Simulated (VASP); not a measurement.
Here is a VASP 6.6.1 calculation.

File INCAR:

```
PREC = Accurate ; ENCUT = 520
EDIFF = 1E-8 ; ISMEAR = -1
SIGMA = 0.05 ; LREAL = False
LASPH = True ; NELM = 60
ALGO = Normal ; ISIF = 2
LWAVE = False ; LCHARG = False
GGA = PS ; LEFG = True
NBANDS = 16
```

The input KPOINTS:

```
regular mesh
0
Gamma
  12 12 12
```

The input POSCAR:

```
YTe
1.0
    0.0000000000      3.0170250000      3.0475000000
    3.0170250000      0.0000000000      3.0475000000
    3.0170250000      3.0170250000      0.0000000000
Y Te
1 1
Direct
    0.0000000000      0.0000000000      0.0000000000
    0.5000000000      0.5000000000      0.5000000000
```

Potentials or basis: VASP PAW PBE potentials, release 64 (Y_sv, Te).

Command:

```console
$ cat potpaw_PBE.64/Y_sv/POTCAR potpaw_PBE.64/Te/POTCAR > POTCAR
$ mpirun -np 1 vasp_std > vasp.out
```

Problem. Predict the band gap on the k mesh.

Solution. Zero (an odd number of electrons rules out a gap without spin polarisation).

Problem. Estimate the pressure.

Solution. 1.0 GPa.

Stress tensor (GPa, compression positive):
```
 1.56  0.00  0.00
 0.00  1.56  0.00
 0.00  0.00 -0.23
```

Caveat: the cell differs from its parent crystal (equal xx and yy strain of -1 %); without QUAD_EFG the Cq values of the log hold for a quadrupole moment of 1 mb, not for the nuclei; the PAW data sets were made with another functional, which shifts forces and pressure a little; spin-orbit coupling is left out, which moves the levels of the heavy elements.

Timing: the VASP run behind this (2 atoms in its input) took 72 s (wall time) on one MPI rank of Intel Xeon Platinum 8559C (Emerald Rapids). The host was shared with other jobs, which can slow a run.
